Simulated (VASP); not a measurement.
# H3C2: molecular dynamics, part 2 of 4

What do the atoms of H3C2 do when heated? The start is a cell from a database of measured crystal structures.

VASP 6.6.1; LDA; plane waves and PAW (C, H).

So far. Step 3 (Going on with the relaxation): The run ended after 7 ionic steps, 0.002 eV below its first step, once forces and stress met EDIFFG = -0.03.

## (4) Relax the host again, on a new basis

The volume changed by more than 5 %, so the plane waves of the start no longer fit; a second relaxation removes that error.

File INCAR:

```
SYSTEM = H3C2
PREC = Normal
ENCUT = 520
EDIFF = 1E-05
NELM = 120
ISMEAR = 0
SIGMA = 0.1
LREAL = Auto
ALGO = Fast
GGA = CA
NBANDS = 21
LORBIT = 11
LWAVE = .FALSE.
LCHARG = .FALSE.
KPAR = 4
LASPH = .TRUE.
IBRION = 2
NSW = 30
ISIF = 3
EDIFFG = -0.03
POTIM = 0.4
```

File POSCAR:

```
H3C2
1.0
    3.4754559674     -2.9732892846      0.0704535618
    3.4754559674      2.9732892846      0.0704535618
   -0.6792330045      0.0000000000      3.7565222960
C H
4 6
Direct
    0.7243792290      0.7243792290      0.7180432706
    0.2756207710      0.2756207710      0.2819567294
    0.9184732549      0.9184732549      0.9152056142
    0.0815267451      0.0815267451      0.0847943858
    0.5093440990      0.2083654065      0.2214830500
    0.7916345935      0.4906559010      0.7785169500
    0.4906559010      0.7916345935      0.7785169500
    0.2083654065      0.5093440990      0.2214830500
    0.7285788231      0.7285788231      0.4296267030
    0.2714211769      0.2714211769      0.5703732970
```

File KPOINTS:

```
Automatic mesh
0
Gamma
4 4 4
0 0 0
```

The projector-augmented-wave data sets are C and H (LDA family, release 64).

On the command line:

```sh
mpirun -np 4 vasp_std
```

What it wrote:

```text
[... set-up lines as in an earlier step ...]
 entering main loop
       N       E                     dE             d eps       ncg     rms          rms(c)
DAV:   1     0.321947033190E+02    0.32195E+02   -0.97250E+03  1008   0.896E+02
DAV:   2    -0.616000793041E+02   -0.93795E+02   -0.90431E+02  1226   0.181E+02
DAV:   3    -0.669543127369E+02   -0.53542E+01   -0.53255E+01  1318   0.402E+01
DAV:   4    -0.670161883728E+02   -0.61876E-01   -0.61841E-01  1242   0.517E+00
[...]
RMM:  12    -0.602496774667E+02   -0.38828E-04   -0.41251E-04  1013   0.130E-01    0.279E-02
RMM:  13    -0.602496640361E+02    0.13431E-04   -0.72367E-05   974   0.504E-02    0.128E-02
RMM:  14    -0.602496657362E+02   -0.17001E-05   -0.27040E-05   808   0.285E-02
   1 F= -.60249666E+02 E0= -.60249666E+02  d E =-.602497E+02
[... from here on, the cycles between the ionic steps are left out ...]
   2 F= -.60249295E+02 E0= -.60249295E+02  d E =0.371001E-03
   3 F= -.60249702E+02 E0= -.60249702E+02  d E =-.359002E-04
   5 F= -.60249953E+02 E0= -.60249953E+02  d E =-.251033E-03
   7 F= -.60250177E+02 E0= -.60250177E+02  d E =-.224591E-03
   9 F= -.60250700E+02 E0= -.60250700E+02  d E =-.747310E-03
  11 F= -.60250972E+02 E0= -.60250972E+02  d E =-.272076E-03
  13 F= -.60251827E+02 E0= -.60251827E+02  d E =-.112716E-02
  15 F= -.60252081E+02 E0= -.60252081E+02  d E =-.138116E-02
  17 F= -.60252490E+02 E0= -.60252490E+02  d E =-.408674E-03
  19 F= -.60252511E+02 E0= -.60252511E+02  d E =-.430180E-03
  21 F= -.60252910E+02 E0= -.60252910E+02  d E =-.399104E-03
  23 F= -.60253004E+02 E0= -.60253004E+02  d E =-.908049E-04
  25 F= -.60253127E+02 E0= -.60253127E+02  d E =-.214523E-03
  27 F= -.60253248E+02 E0= -.60253248E+02  d E =-.276732E-04
  29 F= -.60253468E+02 E0= -.60253468E+02  d E =-.247730E-03
  30 F= -.60253656E+02 E0= -.60253656E+02  d E =-.435976E-03
[...]
opt :   0.3544  next Energy=   -60.253606 (dE=-0.386E-03)
```

It took 25 s on 4 MPI ranks of Intel Xeon 6975P-C (Granite Rapids), shared host; peak memory 0.63 GiB.

OUTCAR, selected parts (step 4):

```text
 k-point     1 :       0.0000    0.0000    0.0000
  band No.  band energies     occupation
    ...
      7      -4.7780      2.00000
      8      -4.7684      2.00000
      9      -4.6476      2.00000
     10      -2.7313      2.00000
     11      -1.9727      2.00000
     12       3.9777      0.00000
     13       4.5946      0.00000
     14       5.9178      0.00000
     15       7.1109      0.00000
     16       8.6168      0.00000
    ...

  Total       -0.0189920     -0.1682465     -0.1900860      0.0000000      0.0000000      0.0139829
  in kB       -0.3858397     -3.4180773     -3.8617648      0.0000000      0.0000000      0.2840744
  external PRESSURE =      -2.5552273 kB  Pullay stress =       0.0000000 kB

 POSITION                                       TOTAL-FORCE (eV/Angst)
 -----------------------------------------------------------------------------------
      4.52530      0.00000      2.68384        -0.012411      0.000000      0.007561
      1.73913      0.00000      1.07637         0.012411      0.000000     -0.007561
      5.75134      0.00000      3.43711        -0.051811      0.000000     -0.044826
      0.51309      0.00000      0.32310         0.051811      0.000000      0.044826
      2.35522     -0.89459      0.85255         0.008907     -0.009822      0.001909
      3.90921     -0.89459      2.90767        -0.008907     -0.009822     -0.001909
      3.90921      0.89459      2.90767        -0.008907      0.009822     -0.001909
      2.35522      0.89459      0.85255         0.008907      0.009822      0.001909
      4.72743      0.00000      1.59562         0.005495      0.000000      0.018017
      1.53700      0.00000      2.16460        -0.005495      0.000000     -0.018017
 -----------------------------------------------------------------------------------
    total drift:                               -0.000000     -0.000000      0.000000

  FREE ENERGIE OF THE ION-ELECTRON SYSTEM (eV)
  ---------------------------------------------------
  free  energy   TOTEN  =       -60.2536564671 eV

  energy  without entropy=      -60.2536564671  energy(sigma->0) =      -60.25365647

[... 2 parts as in an earlier step ...]

[... 17 further parts left out ...]
[key lines of the parts left out:]
E-fermi :  -0.0894
```

The steps of the relaxation (22 of 30):

```csv
step,energy less that of the first step (eV),largest force (eV/Å),pressure (GPa),volume (Å³)
1,0.0000,0.0388,0.04,77.92
2,0.0004,0.3396,0.19,77.94
4,-0.0001,0.0409,0.09,77.94
5,-0.0003,0.0877,0.01,78.00
7,-0.0005,0.0757,-0.04,78.04
8,-0.0008,0.1185,-0.09,78.10
9,-0.0010,0.2806,-0.21,78.21
11,-0.0013,0.2376,-0.20,78.24
12,-0.0017,0.1741,-0.18,78.28
13,-0.0022,0.0484,-0.13,78.38
15,-0.0024,0.1442,-0.06,78.50
16,-0.0026,0.1150,-0.07,78.55
18,-0.0024,0.1607,-0.21,78.98
19,-0.0028,0.0949,-0.14,78.77
20,-0.0030,0.0694,-0.15,78.80
22,-0.0032,0.0430,-0.13,78.90
23,-0.0033,0.0386,-0.12,78.90
24,-0.0035,0.1314,-0.12,78.89
26,-0.0036,0.2024,-0.12,78.88
27,-0.0036,0.1962,-0.13,78.88
29,-0.0038,0.1437,-0.17,78.87
30,-0.0040,0.0685,-0.26,78.86
```

```csv
cell as run,before,after,change
a (Å),4.574,4.619,+1.0 %
b (Å),4.574,4.619,+1.0 %
c (Å),3.817,3.813,-0.1 %
α (°),96.89,98.45,+1.6 %
β (°),96.89,98.45,+1.6 %
γ (°),81.08,81.20,+0.1 %
volume (Å³/atom),7.79,7.89,+1.2 %
```

The atoms that moved most (Å, as changes of fractional coordinates times the final cell):

```
atom      dx      dy      dz  length
 H10   0.061   0.000   0.026   0.066
  H9  -0.061   0.000  -0.026   0.066
  C2   0.017   0.000   0.016   0.024
  C1  -0.017   0.000  -0.016   0.024
  H7  -0.004  -0.010  -0.017   0.020
  H6  -0.004   0.010  -0.017   0.020
  H5   0.004   0.010   0.017   0.020
  H8   0.004  -0.010   0.017   0.020
```

The relaxed structure:

```cif
data_structure
_symmetry_space_group_name_H-M 'P 1'
_symmetry_Int_Tables_number 1
_cell_length_a 4.6189
_cell_length_b 4.6189
_cell_length_c 3.8127
_cell_angle_alpha 98.449
_cell_angle_beta 98.449
_cell_angle_gamma 81.200
_cell_volume 78.86
loop_
_atom_site_label
_atom_site_type_symbol
_atom_site_fract_x
_atom_site_fract_y
_atom_site_fract_z
_atom_site_occupancy
C1 C 0.72145 0.72145 0.71370 1
C2 C 0.27855 0.27855 0.28630 1
C3 C 0.91766 0.91766 0.91405 1
C4 C 0.08234 0.08234 0.08595 1
H5 H 0.50874 0.21113 0.22595 1
H6 H 0.78887 0.49126 0.77405 1
H7 H 0.49126 0.78887 0.77405 1
H8 H 0.21113 0.50874 0.22595 1
H9 H 0.71917 0.71917 0.42262 1
H10 H 0.28083 0.28083 0.57738 1
```

The run used up its steps with a largest force of 0.07 eV/Å at its last finished step, so it is continued.

## (5) Going on with the relaxation

INCAR: that of step 4 with these lines changed.

```diff
@@ -16,3 +16,3 @@
 LASPH = .TRUE.
-IBRION = 2
+IBRION = 1
 NSW = 30
@@ -20,2 +20,2 @@
 EDIFFG = -0.03
-POTIM = 0.4
+POTIM = 0.3
```

File POSCAR:

```
H3C2
1.0
    3.5069422429     -3.0058426707      0.0109380838
    3.5069422429      3.0058426707      0.0109380838
   -0.7494569491      0.0000000000      3.7383376322
C H
4 6
Direct
    0.7214531249      0.7214531249      0.7137020718
    0.2785468751      0.2785468751      0.2862979282
    0.9176630333      0.9176630333      0.9140522521
    0.0823369667      0.0823369667      0.0859477479
    0.5087446469      0.2111287538      0.2259491733
    0.7888712462      0.4912553531      0.7740508267
    0.4912553531      0.7888712462      0.7740508267
    0.2111287538      0.5087446469      0.2259491733
    0.7191678261      0.7191678261      0.4226172810
    0.2808321739      0.2808321739      0.5773827190
```

KPOINTS is that of step 4.

On the command line:

```sh
mpirun -np 4 vasp_std
```

What it wrote:

```text
[... set-up lines as in an earlier step ...]
 entering main loop
       N       E                     dE             d eps       ncg     rms          rms(c)
DAV:   1     0.334473759924E+02    0.33447E+02   -0.97980E+03  1008   0.900E+02
DAV:   2    -0.615157834649E+02   -0.94963E+02   -0.91564E+02  1225   0.178E+02
DAV:   3    -0.669857995672E+02   -0.54700E+01   -0.54389E+01  1311   0.408E+01
DAV:   4    -0.670467447667E+02   -0.60945E-01   -0.60910E-01  1232   0.512E+00
DAV:   5    -0.670475068428E+02   -0.76208E-03   -0.76205E-03  1386   0.537E-01    0.132E+01
RMM:   6    -0.611751279737E+02    0.58724E+01   -0.64999E+00  1008   0.115E+01    0.647E+00
RMM:   7    -0.603317914123E+02    0.84334E+00   -0.34493E+00  1008   0.919E+00    0.288E+00
RMM:   8    -0.602625007651E+02    0.69291E-01   -0.25477E-01  1008   0.291E+00    0.640E-01
RMM:   9    -0.602550445996E+02    0.74562E-02   -0.52327E-02  1008   0.135E+00    0.183E-01
RMM:  10    -0.602557820729E+02   -0.73747E-03   -0.11927E-02  1008   0.626E-01    0.178E-01
RMM:  11    -0.602550672795E+02    0.71479E-03   -0.26188E-03  1009   0.293E-01    0.262E-02
RMM:  12    -0.602551085777E+02   -0.41298E-04   -0.42111E-04  1013   0.132E-01    0.286E-02
RMM:  13    -0.602550942942E+02    0.14284E-04   -0.71277E-05   969   0.503E-02    0.138E-02
RMM:  14    -0.602550956797E+02   -0.13855E-05   -0.29780E-05   832   0.298E-02
   1 F= -.60255096E+02 E0= -.60255096E+02  d E =-.602551E+02
 BRION: g(F)=  0.310E-03 g(S)=  0.196E-03
 bond charge predicted
       N       E                     dE             d eps       ncg     rms          rms(c)
DAV:   1    -0.602550613785E+02    0.32916E-04   -0.26724E-02  1221   0.987E-01    0.941E-02
RMM:   2    -0.602548583344E+02    0.20304E-03   -0.57307E-04  1008   0.147E-01    0.424E-02
RMM:   3    -0.602548144482E+02    0.43886E-04   -0.21914E-04  1008   0.787E-02    0.790E-03
RMM:   4    -0.602548146377E+02   -0.18944E-06   -0.19180E-05   813   0.301E-02
   2 F= -.60254815E+02 E0= -.60254815E+02  d E =0.281042E-03
[...]
3 F= -.60255355E+02 E0= -.60255355E+02  d E =-.540288E-03
 BRION: g(F)=  0.127E-03 g(S)=  0.810E-04 retain N=  1 mean eig= 0.16
 eig:   0.157
 bond charge predicted
       N       E                     dE             d eps       ncg     rms          rms(c)
DAV:   1    -0.602555443172E+02   -0.18906E-03   -0.21257E-03  1153   0.294E-01    0.330E-02
RMM:   2    -0.602555046077E+02    0.39710E-04   -0.73479E-05  1008   0.505E-02    0.141E-02
RMM:   3    -0.602554986308E+02    0.59769E-05   -0.31272E-05   902   0.290E-02
   4 F= -.60255499E+02 E0= -.60255499E+02  d E =-.143705E-03
 BRION: g(F)=  0.369E-04 g(S)=  0.977E-04 retain N=  2 mean eig= 0.93
 eig:   0.167  1.696
 reached required accuracy - stopping structural energy minimisation
```

It took 5.4 s on 4 MPI ranks; peak memory 0.59 GiB.

Parts of OUTCAR (step 5):

```text
   ENCUT  =  520.0 eV  38.22 Ry    6.18 a.u.   8.59  8.59  7.09*2*pi/ulx,y,z

   NELECT =      22.0000    total number of electrons

 E-fermi :  -0.0471

 k-point     1 :       0.0000    0.0000    0.0000
  band No.  band energies     occupation
    ...
      7      -4.7671      2.00000
      8      -4.7590      2.00000
      9      -4.6354      2.00000
     10      -2.7261      2.00000
     11      -1.9586      2.00000
     12       3.9980      0.00000
     13       4.6020      0.00000
     14       5.9267      0.00000
     15       7.1232      0.00000
     16       8.6346      0.00000
    ...

  Total        0.0094615     -0.1382568     -0.1189849      0.0000000      0.0000000      0.0140564
  in kB        0.1926012     -2.8144006     -2.4220940      0.0000000      0.0000000      0.2861374
  external PRESSURE =      -1.6812978 kB  Pullay stress =       0.0000000 kB

 POSITION                                       TOTAL-FORCE (eV/Angst)
 -----------------------------------------------------------------------------------
      4.52412      0.00000      2.68152        -0.014017      0.000000     -0.001586
      1.73952      0.00000      1.07470         0.014017      0.000000      0.001586
      5.75042      0.00000      3.43293        -0.005836      0.000000      0.000882
      0.51323      0.00000      0.32329         0.005836      0.000000     -0.000882
      2.35570     -0.89464      0.85162         0.008827     -0.011009     -0.000988
      3.90795     -0.89464      2.90460        -0.008827     -0.011009      0.000988
      3.90795      0.89464      2.90460        -0.008827      0.011009      0.000988
      2.35570      0.89464      0.85162         0.008827      0.011009     -0.000988
      4.72721      0.00000      1.59401         0.000878      0.000000     -0.001384
      1.53644      0.00000      2.16221        -0.000878      0.000000      0.001384
 -----------------------------------------------------------------------------------
    total drift:                                0.000000      0.000000     -0.000000

  FREE ENERGIE OF THE ION-ELECTRON SYSTEM (eV)
  ---------------------------------------------------
  free  energy   TOTEN  =       -60.2554986308 eV

  energy  without entropy=      -60.2554986308  energy(sigma->0) =      -60.25549863

[... 4 parts as in an earlier step ...]

[... 13 further parts left out ...]
```

Little changed from the start: no atom moved by 0.005 Å and no cell edge by 0.1 %.

This step gave:

* electronic steps: 25
* free energy (TOTEN): -60.2555 eV
* Fermi energy: -0.0471 eV
* gap on the k-mesh: 4.254 eV
* least direct gap on the k-mesh: 4.329 eV

The run ended after 4 ionic steps, 0.000 eV below its first step, once forces and stress met EDIFFG = -0.03.

(Continued in part 3 of 4.)

[Lines on the potential files, build, host, timing and source positions are cut from VASP's logs without a mark.]

[Logs are printed without paths, hosts, clocks, repeated set-up lines and the standing remarks that a program may print on its own settings, such as how far it seeks lower states.]

[Hosts, paths, dates, database ids (printed as entryN), source tags and the programs' standing remarks are cut or masked in the printed files.]

[Runs that stopped without an error message from VASP are left out.]
